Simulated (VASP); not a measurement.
Write the native input for VASP 6.6.1 that does the following.

```
Task                   : single point
Functional             : PBE
Potentials or basis    : VASP PAW PBE potentials, release 64 (Ta_pv, Te)
Cutoff                 : 520 eV
k mesh                 : 2 × 2 × 2
Occupations            : fermi-dirac, width 0.05 eV
Spin                   : no spin polarisation
Dipole correction      : no
Further INCAR settings : ALGO = Normal; EDIFF = 1e-06; NBANDS = 42
```

The structure of Ta2Te7 (a cell with a defect) lies in POSCAR:

```
Ta2Te7
1.0
    6.5341120000      0.0000000000      0.0000000000
    0.0000000000      6.5341120000      0.0000000000
    0.0000000000      0.0000000000      6.8300220000
Ta Te
2 7
Direct
   -0.0148327730     -0.0119027651      0.2520551178
   -0.0149314857     -0.0117025848      0.7345980730
   -0.0800189835      0.6527321540     -0.0067696707
    0.7052231428      0.1668694996     -0.0063721610
    0.3088341614      0.8791073676     -0.0068663029
    0.8365358598      0.3143724809      0.4933932863
    0.3040296830      0.1568979840      0.4931934333
    0.1412289841      0.6763205161      0.4933765953
    0.6609124545      0.8371272179      0.4934648820
```

These files were run (other wordings do the same):

INCAR

```
SYSTEM = Ta2Te7
PREC     = Accurate       ! precision mode
ENCUT    = 520            ! plane-wave cutoff, eV
EDIFF    = 1E-6           ! SCF threshold, eV
ISMEAR   = -1             ! smearing method
SIGMA    = 0.05           ! smearing width, eV
LREAL    = .FALSE.        ! projectors in reciprocal space
LASPH    = .TRUE.         ! aspherical terms in the spheres
NELM     = 100            ! most SCF steps
ALGO     = Normal         ! electronic algorithm
ISIF     = 2              ! what is computed and relaxed
LWAVE    = .FALSE.        ! write WAVECAR
LCHARG   = .FALSE.        ! write CHGCAR
GGA      = PE             ! functional
NBANDS   = 42             ! bands
```

KPOINTS

```
Automatic mesh
0
G
  2 2 2
  0 0 0
```

Potentials or basis: VASP PAW PBE potentials, release 64 (Ta_pv, Te).

Run with:

```bash
$ cat potpaw_PBE.64/Ta_pv/POTCAR potpaw_PBE.64/Te/POTCAR > POTCAR
$ mpirun -np 1 vasp_std > vasp.out
```

Results of the run:

| Quantity | Value |
| --- | --- |
| Pressure | 0.6 GPa |
| Largest force | 0.019 eV/Å |
| Band gap on the k mesh | none (metal or under the smearing width) |

Caveat: the k mesh is coarse (spacing up to 0.48 Å⁻¹), so the values aren't converged.

It took 2.7 min on 1 thread of AMD EPYC 7R43 64-Core Processor (Zen 3), with other jobs on the host, peak memory 0.33 GiB.
